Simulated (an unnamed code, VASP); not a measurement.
## LaSi (Cmcm): VASP beside the unnamed code

Wanted: the spread between two codes on one cell, functional and k mesh. The cell is taken from a series of runs on this material, whose earlier steps may have relaxed, scaled, displaced or heated it; both programs get it as it stands.

Main program and level: unnamed code; plane waves, with VASP 6.6.1 beside it; PBE.

### 1. The starting structure

It takes space group Cmcm (No. 63, orthorhombic). The conventional cell has a = 4.605 Å, b = 13.452 Å, c = 6.646 Å, α = 90.00°, β = 90.00°, γ = 90.00°. Nearest to La lie 6 Si at 3.17 to 3.23 Å. La has 8 Si at 3.15 to 3.24 Å nearest. Si has 2 Si at 2.47 to 2.60 Å and 7 La at 3.15 to 3.24 Å nearest. Farther neighbours are not listed.

### 2. VASP: relaxation of cell and atoms, PBE

The relaxed volume is the usual yardstick between codes: in a stiff, nearly cubic crystal its relative difference is about their pressure difference at one cell divided by the bulk modulus.

Lines of VASP's logs that name or quote its potential files are left out.

INCAR

```
SYSTEM = LaSi
PREC = Accurate
ENCUT = 500
EDIFF = 1E-07
NELM = 200
ISMEAR = -1
SIGMA = 0.05
LREAL = .FALSE.
ALGO = Normal
GGA = PE
NBANDS = 38
LASPH = .TRUE.
LORBIT = 11
LWAVE = .FALSE.
LCHARG = .FALSE.
ISIF = 3
IBRION = 2
NSW = 80
EDIFFG = -0.005
GGA_COMPAT = .FALSE.
NELMIN = 4
LMAXMIX = 6
KPAR = 2
```

POSCAR

```
LaSi
1.0
    2.3024590000     -6.7257930000      0.0000000000
    2.3024590000      6.7257930000      0.0000000000
    0.0000000000      0.0000000000      6.6460340000
La Si
4 4
Direct
    0.2749845260      0.7250154740      0.2499999248
    0.7250154740      0.2749845260      0.7499999248
    0.5514831485      0.4485168515      0.2499999248
    0.4485168515      0.5514831485      0.7499999248
    0.0913162953      0.9086837047      0.9361272452
    0.9086837047      0.0913162953      0.0638726044
    0.9086837047      0.0913162953      0.4361272452
    0.0913162953      0.9086837047      0.5638726044
```

KPOINTS

```
Automatic mesh
0
Gamma
9 9 6
0 0 0
```

Potentials, in the order of the species: La and Si (PBE family, release 64).

Run with:

```sh
mpirun -np 2 vasp_std
```

Numbers of over 12 decimals in the logs are rounded to 6 here.

The program printed:

```text
[banner, memory and clock lines left out]
running    2 mpi-ranks, on    1 nodes
 distrk:  each k-point on    1 cores,    2 groups
 distr:  one band on    1 cores,    1 groups

 POSCAR found type information on POSCAR LaSi
 POSCAR found :  2 types and       8 ions
 LDA part: xc-table for (Slater+PW92), standard interpolation
 POSCAR, INCAR and KPOINTS ok, starting setup
 FFT: planning ... GRIDC
 FFT: planning ... GRID_SOFT
 FFT: planning ... GRID
 WAVECAR not read
 entering main loop
       N       E                     dE             d eps       ncg     rms          rms(c)
DAV:   1     0.684275526588E+03    0.68428E+03   -0.20190E+04  7608   0.198E+03
DAV:   2     0.106559994767E+03   -0.57772E+03   -0.56297E+03 11624   0.407E+02
DAV:   3    -0.308592371312E+02   -0.13742E+03   -0.13486E+03 12664   0.253E+02
DAV:   4    -0.454739332975E+02   -0.14615E+02   -0.14344E+02 14240   0.922E+01
DAV:   5    -0.474926134097E+02   -0.20187E+01   -0.19822E+01 15120   0.314E+01    0.836E+00
DAV:   6    -0.472743946791E+02    0.21822E+00   -0.56201E+00 13888   0.143E+01    0.451E+00
DAV:   7    -0.473140707557E+02   -0.39676E-01   -0.89500E-01 14640   0.831E+00    0.217E+00
DAV:   8    -0.473102559221E+02    0.38148E-02   -0.14477E-01 14304   0.273E+00    0.359E-01
DAV:   9    -0.473108676623E+02   -0.61174E-03   -0.20776E-02 15192   0.124E+00    0.174E-01
DAV:  10    -0.473111019374E+02   -0.23428E-03   -0.30703E-03 14776   0.411E-01    0.103E-01
DAV:  11    -0.473111561527E+02   -0.54215E-04   -0.45696E-04 14352   0.198E-01    0.177E-02
DAV:  12    -0.473111567176E+02   -0.56490E-06   -0.70601E-05 14632   0.651E-02    0.915E-03
DAV:  13    -0.473111582264E+02   -0.15087E-05   -0.11990E-05 15104   0.290E-02    0.202E-03
DAV:  14    -0.473111582856E+02   -0.59236E-07   -0.16514E-06 11864   0.940E-03    0.116E-03
DAV:  15    -0.473111583219E+02   -0.36316E-07   -0.30162E-07  8872   0.550E-03
   1 F= -.47311158E+02 E0= -.47284919E+02  d E =-.473112E+02
[... from here on, the cycles between the ionic steps are left out ...]
   2 F= -.47313870E+02 E0= -.47287893E+02  d E =-.271132E-02
   3 F= -.47314064E+02 E0= -.47288033E+02  d E =-.290558E-02
   4 F= -.47314745E+02 E0= -.47288766E+02  d E =-.681285E-03
   5 F= -.47314779E+02 E0= -.47288814E+02  d E =-.715106E-03
   6 F= -.47314779E+02 E0= -.47288815E+02  d E =-.715452E-03
   7 F= -.47314827E+02 E0= -.47288854E+02  d E =-.475502E-04
   8 F= -.47314850E+02 E0= -.47288868E+02  d E =-.706060E-04
   9 F= -.47314850E+02 E0= -.47288849E+02  d E =-.702853E-04
  10 F= -.47314861E+02 E0= -.47288870E+02  d E =-.811955E-04
 curvature:  -1.07 expect dE=-0.197E-04 dE for cont linesearch -0.170E-06
 trial: gam= 0.29107 g(F)=  0.123E-04 g(S)=  0.609E-05 ort = 0.299E-05 (trialstep = 0.144E+01)
 search vector abs. value=  0.249E-04
 bond charge predicted
       N       E                     dE             d eps       ncg     rms          rms(c)
DAV:   1    -0.473148790097E+02   -0.18421E-04   -0.48930E-03 12890   0.585E-01    0.246E-02
DAV:   2    -0.473148840196E+02   -0.50099E-05   -0.25788E-04 12508   0.120E-01    0.114E-02
DAV:   3    -0.473148811544E+02    0.28651E-05   -0.21371E-05 14506   0.454E-02    0.468E-03
DAV:   4    -0.473148806208E+02    0.53369E-06   -0.24192E-06 14616   0.119E-02    0.180E-03
DAV:   5    -0.473148804038E+02    0.21698E-06   -0.13809E-07  6396   0.372E-03    0.817E-04
DAV:   6    -0.473148802177E+02    0.18610E-06   -0.60478E-08  5600   0.365E-03    0.110E-04
DAV:   7    -0.473148802182E+02   -0.48385E-09   -0.37290E-08  5582   0.316E-03
  11 F= -.47314880E+02 E0= -.47288882E+02  d E =-.196638E-04
 trial-energy change:   -0.000020  1 .order   -0.000020   -0.000028   -0.000012
 step:   2.4737(harm=  2.4737)  dis= 0.00154  next Energy=   -47.314884 (dE=-0.238E-04)
 reached required accuracy - stopping structural energy minimisation
```

OUTCAR, selected parts (step 2):

```text
ion  position               nearest neighbor table
   1  0.275  0.725  0.250-   7 3.17   7 3.17   6 3.17   6 3.17   8 3.23   5 3.23
   2  0.725  0.275  0.750-   5 3.17   5 3.17   8 3.17   8 3.17   6 3.23   7 3.23
   3  0.551  0.449  0.250-   8 3.15   8 3.15   5 3.15   5 3.15   7 3.24   7 3.24   6 3.24   6 3.24
                             4 3.60   4 3.60
   4  0.449  0.551  0.750-   6 3.15   6 3.15   7 3.15   7 3.15   5 3.24   5 3.24   8 3.24   8 3.24
                             3 3.60   3 3.60
   5  0.091  0.909  0.936-   8 2.47   6 2.60   3 3.15   3 3.15   2 3.17   2 3.17   1 3.23   4 3.24
                             4 3.24
   6  0.909  0.091  0.064-   7 2.47   5 2.60   4 3.15   4 3.15   1 3.17   1 3.17   2 3.23   3 3.24
                             3 3.24
   7  0.909  0.091  0.436-   6 2.47   8 2.60   4 3.15   4 3.15   1 3.17   1 3.17   2 3.23   3 3.24
                             3 3.24
   8  0.091  0.909  0.564-   5 2.47   7 2.60   3 3.15   3 3.15   2 3.17   2 3.17   1 3.23   4 3.24
                             4 3.24

  LATTYP: Found a base centered orthorhombic cell.
 ALAT       =     4.6049180000
 B/A-ratio  =     2.9211347520
 C/A-ratio  =     1.4432469807

 Subroutine GETGRP returns: Found  8 space group operations
 (whereof  4 operations were pure point group operations)

The static configuration has the point symmetry C_2h.
 The point group associated with its full space group is D_2h.

 Found    100 irreducible k-points:

   k-points           NKPTS =    100   k-points in BZ     NKDIM =    100   number of bands    NBANDS=     38

   dimension x,y,z NGX =    54 NGY =   54 NGZ =   48
   dimension x,y,z NGXF=   108 NGYF=  108 NGZF=   96

   ENCUT  =  500.0 eV  36.75 Ry    6.06 a.u.  12.96 12.96 12.12*2*pi/ulx,y,z

   NELECT =      60.0000    total number of electrons

 k-points in reciprocal lattice and weights: Automatic mesh
   0.00000000  0.00000000  0.00000000       0.002
   0.11111111 -0.00000000  0.00000000       0.008
   0.22222222 -0.00000000  0.00000000       0.008
   0.33333333  0.00000000  0.00000000       0.008
   0.44444444 -0.00000000  0.00000000       0.008
   0.11111111  0.11111111  0.00000000       0.004
   0.22222222  0.11111111  0.00000000       0.008
   0.33333333  0.11111111  0.00000000       0.008
   0.44444444  0.11111111  0.00000000       0.008
[...]
0.44444444  0.44444444  0.50000000       0.004
  -0.44444444  0.44444444  0.50000000       0.004

 average (electrostatic) potential at core
       1 -95.8667       2 -95.8667       3 -95.6338       4 -95.6338       5 -80.7920
       6 -80.7920       7 -80.7920       8 -80.7920

 E-fermi :   8.2278

 k-point     1 :       0.0000    0.0000    0.0000
  band No.  band energies     occupation
    ...
     26       6.7567      2.00000
     27       7.0223      2.00000
     28       7.4005      2.00000
     29       7.4584      2.00000
     30       8.1302      1.75169
     31       8.3833      0.08554
     32       8.7955      0.00002
     33       9.0013      0.00000
     34       9.3627      0.00000
     35       9.5844      0.00000
    ...

 k-point     2 :       0.1111   -0.0000    0.0000
  band No.  band energies     occupation
    ...
     26       6.7671      2.00000
     27       6.9660      2.00000
     28       7.3492      2.00000
     29       7.5005      2.00000
     30       8.1988      1.28261
     31       8.4013      0.06039
     32       8.7695      0.00004
     33       9.2059      0.00000
     34       9.4612      0.00000
     35       9.5203      0.00000
    ...

 k-point     3 :       0.2222   -0.0000    0.0000
  band No.  band energies     occupation
    ...
     26       6.8067      2.00000
     27       6.8183      2.00000
     28       7.1576      2.00000
     29       7.6922      1.99996
     30       8.1602      1.58904
     31       8.5039      0.00798
     32       8.9175      0.00000
     33       9.3675      0.00000
     34       9.4390      0.00000
     35       9.7216      0.00000
    ...

  Total       -0.0080045     -0.0093266      0.0048108      0.0000000     -0.0000000      0.0000000
  in kB       -0.0626743     -0.0730260      0.0376682      0.0000000     -0.0000000      0.0000000
  external PRESSURE =      -0.0326774 kB  Pullay stress =       0.0000000 kB

  energy-cutoff  :      500.00
  volume of cell :      204.62
      direct lattice vectors                 reciprocal lattice vectors
     2.292752203 -6.712961973 -0.000000000     0.218078517 -0.074482770  0.000000000
     2.292752203  6.712961973  0.000000000     0.218078517  0.074482770 -0.000000000
     0.000000000  0.000000000  6.647462609     0.000000000 -0.000000000  0.150433340

 POSITION                                       TOTAL-FORCE (eV/Angst)
 -----------------------------------------------------------------------------------
      2.29275      3.01591      1.66187         0.000000     -0.004215      0.000000
      2.29275     -3.01591      4.98560         0.000000      0.004215      0.000000
      2.29275     -0.69513      1.66187         0.000000     -0.000149      0.000000
      2.29275      0.69513      4.98560         0.000000      0.000149      0.000000
      2.29275      5.48784      6.23080         0.000000      0.002564     -0.001680
      2.29275     -5.48784      0.41666         0.000000     -0.002564      0.001680
      2.29275     -5.48784      2.90707         0.000000     -0.002564     -0.001680
      2.29275      5.48784      3.74039         0.000000      0.002564      0.001680
 -----------------------------------------------------------------------------------
    total drift:                               -0.000000     -0.000000      0.001338

  FREE ENERGIE OF THE ION-ELECTRON SYSTEM (eV)
  ---------------------------------------------------
  free  energy   TOTEN  =       -47.3148802182 eV

  energy  without entropy=      -47.2628840177  energy(sigma->0) =      -47.28888212

 reached required accuracy - stopping structural energy minimisation

 total charge
# of ion       s       p       d       f       tot
--------------------------------------------------
    1        2.023   5.627   0.794   0.100   8.543
    2        2.023   5.627   0.794   0.100   8.543
    3        2.029   5.623   0.828   0.126   8.606
    4        2.029   5.623   0.828   0.126   8.606
    5        0.775   0.865   0.000   0.000   1.640
    6        0.775   0.865   0.000   0.000   1.640
    7        0.775   0.865   0.000   0.000   1.640
    8        0.775   0.865   0.000   0.000   1.640
--------------------------------------------------
tot         11.203  25.961   3.244   0.451  40.858

[... 3 further parts left out ...]
```

CONTCAR:

```
LaSi
   1.00000000000000
     2.2927522025226628   -6.7129619727866965   -0.0000000000000000
     2.2927522025226628    6.7129619727866965    0.0000000000000000
     0.0000000000000000    0.0000000000000000    6.6474626092238225
  La              Si
     4     4
Direct
     0.2753664986584546    0.7246335013415455    0.2499999248000009
     0.7246335013415455    0.2753664986584546    0.7499999248000009
     0.5517754951153071    0.4482245048846931    0.2499999248000009
     0.4482245048846931    0.5517754951153071    0.7499999248000009
     0.0912504724992912    0.9087495275007088    0.9373201290635657
     0.9087495275007088    0.0912504724992912    0.0626797205364289
     0.9087495275007088    0.0912504724992912    0.4373201290635657
     0.0912504724992912    0.9087495275007088    0.5626797205364290
```

The run keeps the 8 symmetry operations of its start, so it cannot find a distortion of lower symmetry.

(Part 1 of 2 ends here.)

[Lines on the potential files, build, host, timing and source positions are cut from VASP's logs without a mark.]

[Logs are printed without paths, hosts, clocks, repeated set-up lines and the standing remarks that a program may print on its own settings, such as how far it seeks lower states.]

[Hosts, paths, dates, database ids (printed as entryN), source tags and the programs' standing remarks are cut or masked in the printed files.]

[VASP runs that did not converge can be left out without a line of their own.]
